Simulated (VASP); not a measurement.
# Vibrations of Li2O: a test of the settings, part 2 of 2

How far do the zone-centre frequencies of Li2O depend on the numerical settings? The starting structure is a measured crystal structure from the Crystallography Open Database.

VASP 6.6.1.

Results so far: reference T2g 561.9 cm⁻¹; a 7×7×7 mesh T2g 560.3 cm⁻¹.

**4. Modes with a cutoff of 500 eV**

Level of this step: LDA; plane waves and PAW (O, Li_sv) (VASP).

Against step 2 the input has ENCUT = 500.

File INCAR:

```
SYSTEM = Li2O
PREC = Accurate
ENCUT = 500
EDIFF = 1E-08
NELM = 100
ISMEAR = 1
SIGMA = 0.15
LREAL = .FALSE.
ALGO = Normal
GGA = CA
NBANDS = 12
LORBIT = 11
LWAVE = .FALSE.
LCHARG = .FALSE.
KPAR = 4
IBRION = 8
ISIF = 2
```

File POSCAR:

```
Li2O
1.0
    0.0000000000      2.2422928376      2.2422928376
    2.2422928376      0.0000000000      2.2422928376
    2.2422928376      2.2422928376      0.0000000000
O Li
1 2
Direct
    0.0000000000      0.0000000000      0.0000000000
    0.7500000000      0.7500000000      0.7500000000
    0.2500000000      0.2500000000      0.2500000000
```

File KPOINTS:

```
Automatic mesh
0
Gamma
14 14 14
0 0 0
```

PAW data sets: O and Li_sv (LDA family, release 64).

Command:

```bash
$ mpirun -np 4 vasp_std
```

What it wrote:

```text
[... set-up lines as in an earlier step ...]
 entering main loop
       N       E                     dE             d eps       ncg     rms          rms(c)
DAV:   1     0.392330230672E+02    0.39233E+02   -0.57666E+03  2520   0.106E+03
DAV:   2    -0.121411277866E+02   -0.51374E+02   -0.48958E+02  3028   0.222E+02
DAV:   3    -0.174582134008E+02   -0.53171E+01   -0.52728E+01  4540   0.532E+01
DAV:   4    -0.175050921851E+02   -0.46879E-01   -0.46874E-01  2980   0.663E+00
[...]
DAV:  13    -0.157479345143E+02    0.49191E-07   -0.12609E-06  2972   0.975E-03    0.973E-04
DAV:  14    -0.157479344976E+02    0.16708E-07   -0.16301E-08  2728   0.130E-03    0.815E-04
DAV:  15    -0.157479344979E+02   -0.38028E-09   -0.97044E-09  1420   0.935E-04
   1 F= -.15747934E+02 E0= -.15748366E+02  d E =0.129469E-02
 Linear response reoptimize wavefunctions to high precision
DAV:   1    -0.157479345015E+02   -0.35400E-08   -0.75097E-09  3680   0.601E-04
DAV:   2    -0.157479345015E+02    0.59117E-11   -0.13424E-10  1376   0.127E-04
 Linear response DOF=           2
 Linear response progress:
[...]
RMM:  12    -0.354642073456E+00   -0.14839E-07    0.49528E-08 14229   0.705E-05    0.167E-06
RMM:  13    -0.354642030251E+00    0.43204E-07    0.58355E-08 13907   0.333E-05    0.739E-07
RMM:  14    -0.354642038662E+00   -0.84106E-08   -0.44520E-08 12729   0.172E-05    0.435E-07
 first order change of Fermi-energy   0.14498E-02
 force on displaced ion       1 direction 1 :  -6.501   0.000   0.000
 Linear response progress:
  Degree of freedom:   2/  2
       N       E                     dE             d eps       ncg     rms          rms(c)
RMM:   1    -0.183876866339E+00   -0.18388E+00    0.30509E+00 12884   0.218E+01
RMM:   2    -0.188436562648E+00   -0.45597E-02   -0.23557E-02 18875   0.139E+00    0.479E-02
RMM:   3    -0.188562381242E+00   -0.12582E-03   -0.22943E-03 24663   0.323E-01    0.251E-02
RMM:   4    -0.188675504816E+00   -0.11312E-03   -0.45785E-04 25221   0.129E-01    0.378E-03
[...]
RMM:  22    -0.188766903708E+00    0.23165E-07   -0.44407E-05 21340   0.182E-03    0.825E-05
RMM:  23    -0.188766889276E+00    0.14432E-07   -0.42783E-05 19582   0.170E-03    0.872E-05
RMM:  24    -0.188766885479E+00    0.37970E-08   -0.41190E-05 17488   0.160E-03    0.908E-05
 first order change of Fermi-energy   0.12133E-04
 force on displaced ion       2 direction 1 :  -5.724   0.000   0.000
 Linear response finished
```

Elapsed: 4.1 min, on 4 MPI ranks of AMD EPYC 7R43, shared host; peak memory 1.1 GiB; 16 min of CPU time.

Parts of OUTCAR (step 4):

```text
  Total        0.0559299      0.0559299      0.0559299      0.0000000      0.0000000     -0.0000000
  in kB        3.9741806      3.9741806      3.9741806      0.0000000      0.0000000     -0.0000000
  external PRESSURE =       3.9741806 kB  Pullay stress =       0.0000000 kB

 POSITION                                       TOTAL-FORCE (eV/Angst)
 -----------------------------------------------------------------------------------
      0.00000      0.00000      0.00000         0.000000      0.000000      0.000000
      3.36344      3.36344      3.36344         0.000000      0.000000      0.000000
      1.12115      1.12115      1.12115        -0.000000     -0.000000     -0.000000
 -----------------------------------------------------------------------------------
    total drift:                               -0.000000      0.000000      0.000000

[... 1 part as in an earlier step ...]

[... 1 further part left out ...]
```

With a cutoff of 500 eV the modes are T2g 563.0, T1u 487.4 cm⁻¹; the largest shift is +1.1 cm⁻¹, in T2g, from the reference.

**5. Modes with an 18×18×18 mesh**

Against step 2 the input has an 18×18×18 mesh.

Changes to INCAR since step 4:

```diff
@@ -2,3 +2,3 @@
 PREC = Accurate
-ENCUT = 500
+ENCUT = 650
 EDIFF = 1E-08
```

POSCAR is that of step 4.

File KPOINTS:

```
Automatic mesh
0
Gamma
18 18 18
0 0 0
```

Command:

```bash
$ mpirun -np 4 vasp_std
```

What it wrote:

```text
[... set-up lines as in an earlier step ...]
 entering main loop
       N       E                     dE             d eps       ncg     rms          rms(c)
DAV:   1     0.486912149130E+02    0.48691E+02   -0.67696E+03  4680   0.126E+03
DAV:   2    -0.117797653185E+02   -0.60471E+02   -0.57654E+02  5540   0.253E+02
DAV:   3    -0.174354307208E+02   -0.56557E+01   -0.56056E+01  8688   0.588E+01
DAV:   4    -0.175056695967E+02   -0.70239E-01   -0.70219E-01  5456   0.770E+00
[...]
DAV:  12    -0.157538316834E+02    0.27400E-06   -0.30282E-06  6384   0.194E-02    0.347E-03
DAV:  13    -0.157538316000E+02    0.83398E-07   -0.12038E-06  5600   0.976E-03    0.963E-04
DAV:  14    -0.157538315984E+02    0.15593E-08   -0.16577E-08  5124   0.133E-03
   1 F= -.15753832E+02 E0= -.15754235E+02  d E =0.120969E-02
 Linear response reoptimize wavefunctions to high precision
DAV:   1    -0.157538315889E+02    0.95577E-08   -0.15342E-08  7080   0.986E-04
DAV:   2    -0.157538315889E+02   -0.35698E-10   -0.47739E-10  3668   0.248E-04
 Linear response DOF=           2
 Linear response progress:
[...]
RMM:  10    -0.355425631956E+00    0.16376E-06   -0.55581E-07 28013   0.398E-04    0.100E-05
RMM:  11    -0.355425677612E+00   -0.45655E-07    0.19038E-08 28490   0.170E-04    0.360E-06
RMM:  12    -0.355425684294E+00   -0.66828E-08   -0.54419E-08 28278   0.762E-05    0.158E-06
 first order change of Fermi-energy   0.14616E-02
 force on displaced ion       1 direction 1 :  -6.533   0.000   0.000
 Linear response progress:
  Degree of freedom:   2/  2
       N       E                     dE             d eps       ncg     rms          rms(c)
RMM:   1    -0.184545324911E+00   -0.18455E+00    0.30379E+00 25858   0.218E+01
RMM:   2    -0.189487803030E+00   -0.49425E-02   -0.23290E-02 38062   0.143E+00    0.462E-02
RMM:   3    -0.189619732567E+00   -0.13193E-03   -0.22429E-03 50149   0.328E-01    0.245E-02
RMM:   4    -0.189732587940E+00   -0.11286E-03   -0.49325E-04 51346   0.130E-01    0.363E-03
[...]
RMM:  19    -0.189824669169E+00   -0.10950E-06   -0.64927E-06 52423   0.183E-03    0.224E-05
RMM:  20    -0.189824757328E+00   -0.88159E-07   -0.56048E-06 51141   0.171E-03    0.252E-05
RMM:  21    -0.189824975578E+00   -0.21825E-06   -0.48251E-06 44649   0.161E-03    0.220E-05
 first order change of Fermi-energy   0.34639E-04
 force on displaced ion       2 direction 1 :  -5.694  -0.000  -0.000
 Linear response finished
```

The job ended after 9.3 min (4 MPI ranks; peak memory 2.6 GiB).

From OUTCAR (step 5):

```text
  Total       -0.0001019     -0.0001019     -0.0001019      0.0000000      0.0000000      0.0000000
  in kB       -0.0072376     -0.0072376     -0.0072376      0.0000000      0.0000000      0.0000000
  external PRESSURE =      -0.0072376 kB  Pullay stress =       0.0000000 kB

 POSITION                                       TOTAL-FORCE (eV/Angst)
 -----------------------------------------------------------------------------------
      0.00000      0.00000      0.00000         0.000000      0.000000      0.000000
      3.36344      3.36344      3.36344         0.000000      0.000000      0.000000
      1.12115      1.12115      1.12115        -0.000000     -0.000000     -0.000000
 -----------------------------------------------------------------------------------
    total drift:                                0.000000      0.000000      0.000000

[... 1 part as in an earlier step ...]

[... 1 further part left out ...]
```

With an 18×18×18 mesh the modes are T2g 561.2, T1u 487.7 cm⁻¹; the largest shift is -0.7 cm⁻¹, in T2g, from the reference.

**6. Modes with a smearing width of 0.06 eV**

Against step 2 the input has SIGMA = 0.06.

Changes to INCAR since step 5:

```diff
@@ -6,3 +6,3 @@
 ISMEAR = 1
-SIGMA = 0.15
+SIGMA = 0.06
 LREAL = .FALSE.
```

POSCAR is that of step 5.

File KPOINTS:

```
Automatic mesh
0
Gamma
14 14 14
0 0 0
```

Command:

```bash
$ mpirun -np 4 vasp_std
```

What it wrote:

```text
[... set-up lines as in an earlier step ...]
 entering main loop
       N       E                     dE             d eps       ncg     rms          rms(c)
DAV:   1     0.480934775178E+02    0.48093E+02   -0.69083E+03  2504   0.126E+03
DAV:   2    -0.118174229883E+02   -0.59911E+02   -0.57193E+02  2920   0.252E+02
DAV:   3    -0.174574712955E+02   -0.56400E+01   -0.55902E+01  4704   0.585E+01
DAV:   4    -0.175070675029E+02   -0.49596E-01   -0.49583E-01  2880   0.698E+00
[...]
DAV:  12    -0.157542531153E+02    0.27353E-06   -0.30607E-06  3400   0.194E-02    0.354E-03
DAV:  13    -0.157542530265E+02    0.88740E-07   -0.12304E-06  2988   0.994E-03    0.966E-04
DAV:  14    -0.157542530246E+02    0.19494E-08   -0.16853E-08  2724   0.135E-03
   1 F= -.15754253E+02 E0= -.15754281E+02  d E =0.851363E-04
 Linear response reoptimize wavefunctions to high precision
DAV:   1    -0.157542530150E+02    0.95444E-08   -0.15399E-08  3740   0.989E-04
DAV:   2    -0.157542530151E+02   -0.44110E-10   -0.48855E-10  1948   0.250E-04
 Linear response DOF=           2
 Linear response progress:
[...]
RMM:  12    -0.355427182121E+00   -0.14286E-07   -0.10953E-07 14186   0.839E-05    0.161E-06
RMM:  13    -0.355427141973E+00    0.40148E-07    0.13113E-08 13915   0.438E-05    0.784E-07
RMM:  14    -0.355427148962E+00   -0.69892E-08   -0.59598E-08 12773   0.270E-05    0.448E-07
 first order change of Fermi-energy   0.14481E-02
 force on displaced ion       1 direction 1 :  -6.530   0.000   0.000
 Linear response progress:
  Degree of freedom:   2/  2
       N       E                     dE             d eps       ncg     rms          rms(c)
RMM:   1    -0.185133507564E+00   -0.18513E+00    0.30374E+00 12892   0.218E+01
RMM:   2    -0.189502711398E+00   -0.43692E-02   -0.23665E-02 18720   0.143E+00    0.438E-02
RMM:   3    -0.189610776355E+00   -0.10806E-03   -0.22202E-03 24578   0.329E-01    0.235E-02
RMM:   4    -0.189723498500E+00   -0.11272E-03   -0.48338E-04 25274   0.131E-01    0.364E-03
[...]
RMM:  31    -0.189819685199E+00   -0.19783E-07    0.16013E-05 14526   0.119E-03    0.378E-05
RMM:  32    -0.189819700451E+00   -0.15253E-07    0.15093E-05 14406   0.113E-03    0.401E-05
RMM:  33    -0.189819723086E+00   -0.22635E-07    0.14127E-05 14274   0.107E-03    0.423E-05
 first order change of Fermi-energy   0.71904E-04
 force on displaced ion       2 direction 1 :  -5.729   0.000   0.000
 Linear response finished
```

Elapsed: 6.5 min, on 4 MPI ranks; peak memory 1.5 GiB; 26 min of CPU time.

Parts of OUTCAR (step 6):

```text
  Total        0.0006686      0.0006686      0.0006686      0.0000000      0.0000000     -0.0000000
  in kB        0.0475086      0.0475086      0.0475086      0.0000000      0.0000000     -0.0000000
  external PRESSURE =       0.0475086 kB  Pullay stress =       0.0000000 kB

 POSITION                                       TOTAL-FORCE (eV/Angst)
 -----------------------------------------------------------------------------------
      0.00000      0.00000      0.00000        -0.000000      0.000000      0.000000
      3.36344      3.36344      3.36344        -0.000000     -0.000000     -0.000000
      1.12115      1.12115      1.12115         0.000000      0.000000      0.000000
 -----------------------------------------------------------------------------------
    total drift:                                0.000000      0.000000      0.000000

[... 2 parts as in an earlier step ...]
```

With a smearing width of 0.06 eV the modes are T2g 563.6, T1u 487.7 cm⁻¹; the largest shift is +1.7 cm⁻¹, in T2g, from the reference.

**7. Modes with finite displacements**

Against step 2 the input has IBRION = 6, NFREE = 2 and POTIM = 0.015 (also changed: NSW).

Changes to INCAR since step 6:

```diff
@@ -6,3 +6,3 @@
 ISMEAR = 1
-SIGMA = 0.06
+SIGMA = 0.15
 LREAL = .FALSE.
@@ -15,3 +15,6 @@
 KPAR = 4
-IBRION = 8
+IBRION = 6
+NFREE = 2
+POTIM = 0.015
+NSW = 1
 ISIF = 2
```

POSCAR is that of step 6.

KPOINTS is that of step 6.

Command:

```bash
$ mpirun -np 4 vasp_std
```

What it wrote:

```text
[... set-up lines as in an earlier step ...]
 entering main loop
       N       E                     dE             d eps       ncg     rms          rms(c)
[... 14 cycles as in an earlier step ...]
   1 F= -.15753825E+02 E0= -.15754257E+02  d E =0.129595E-02
[...]
2 F= -.15753092E+02 E0= -.15753524E+02  d E =0.129614E-02
[...]
3 F= -.15753092E+02 E0= -.15753524E+02  d E =0.129614E-02
[...]
4 F= -.15753185E+02 E0= -.15753615E+02  d E =0.128908E-02
[...]
5 F= -.15753185E+02 E0= -.15753615E+02  d E =0.128906E-02
 Finite differences progress:
  Degree of freedom:   2/  2
  Displacement:        2/  2
  Total:               4/  4
```

It took 1.8 min on 4 MPI ranks; peak memory 1.2 GiB.

OUTCAR, selected parts (step 7):

```text
  Total        0.0026725      0.0013329      0.0013329      0.0000000     -0.0136046      0.0000000
  in kB        0.1898992      0.0947131      0.0947131      0.0000000     -0.9666928      0.0000000
  external PRESSURE =       0.1264418 kB  Pullay stress =       0.0000000 kB

 POSITION                                       TOTAL-FORCE (eV/Angst)
 -----------------------------------------------------------------------------------
      0.00000      0.00000      0.00000        -0.048975     -0.000000     -0.000000
      3.34844      3.36344      3.36344         0.085218      0.000000      0.000000
      1.12115      1.12115      1.12115        -0.036244     -0.000000     -0.000000
 -----------------------------------------------------------------------------------
    total drift:                                0.000147      0.000000      0.000000

  FREE ENERGIE OF THE ION-ELECTRON SYSTEM (eV)
  ---------------------------------------------------
  free  energy   TOTEN  =       -15.7531854006 eV

  energy  without entropy=      -15.7544744636  energy(sigma->0) =      -15.75361509

[... 2 parts as in an earlier step ...]

[... 1 further part left out ...]
[key lines of the parts left out:]
E-fermi :   1.6810
```

The last energy, forces and stress in OUTCAR belong to the last displaced cell, not to that of POSCAR.

With finite displacements the modes are T2g 560.5, T1u 487.3 cm⁻¹; the largest shift is -1.4 cm⁻¹, in T2g, from the reference.

**8. The runs compared**

```tsv
run	T2g	T1u	method	core minutes
reference	561.9	487.9	perturbation theory	25.9
a 7×7×7 mesh	560.3	487.9	perturbation theory	4.73
a cutoff of 500 eV	563.0	487.4	perturbation theory	16.5
an 18×18×18 mesh	561.2	487.7	perturbation theory	37.1
a smearing width of 0.06 eV	563.6	487.7	perturbation theory	26.1
finite displacements	560.5	487.3	finite displacements	7.07
```

Modes are in cm⁻¹, degenerate ones as one, matched between runs by symmetry and order. A number in brackets counts the listed modes of one symmetry from the lowest. The symmetry labels come from an automatic analysis and can be wrong where levels nearly coincide. Core minutes are wall time times ranks of the run shown, on a shared host.

**9. Summary of results**

| Quantity | Value |
| --- | --- |
| T2g, reference | 561.9 cm⁻¹ |
| T1u, reference | 487.9 cm⁻¹ |
| T2g, a 7×7×7 mesh | 560.3 cm⁻¹ |
| T1u, a 7×7×7 mesh | 487.9 cm⁻¹ |
| T2g, a cutoff of 500 eV | 563.0 cm⁻¹ |
| T1u, a cutoff of 500 eV | 487.4 cm⁻¹ |
| T2g, an 18×18×18 mesh | 561.2 cm⁻¹ |
| T1u, an 18×18×18 mesh | 487.7 cm⁻¹ |
| T2g, a smearing width of 0.06 eV | 563.6 cm⁻¹ |
| T1u, a smearing width of 0.06 eV | 487.7 cm⁻¹ |
| T2g, finite displacements | 560.5 cm⁻¹ |
| T1u, finite displacements | 487.3 cm⁻¹ |

The largest change comes with a smearing width of 0.06 eV: +1.7 cm⁻¹ in T2g. On finer settings the modes change by up to -0.7 cm⁻¹ in T2g with an 18×18×18 mesh. Other changes move the modes by more: -1.6 cm⁻¹ in T2g with a 7×7×7 mesh, +1.1 cm⁻¹ in T2g with a cutoff of 500 eV, +1.7 cm⁻¹ in T2g with a smearing width of 0.06 eV and -1.4 cm⁻¹ in T2g with finite displacements. The frequencies are harmonic, and the splitting of polar modes by their long-range field is left out. Further runs on this material are not shown.

[Lines on the potential files, build, host, timing and source positions are cut from VASP's logs without a mark.]

[Logs are printed without paths, hosts, clocks, repeated set-up lines and the standing remarks that a program may print on its own settings, such as how far it seeks lower states.]

[Hosts, paths, dates, database ids (printed as entryN), source tags and the programs' standing remarks are cut or masked in the printed files.]
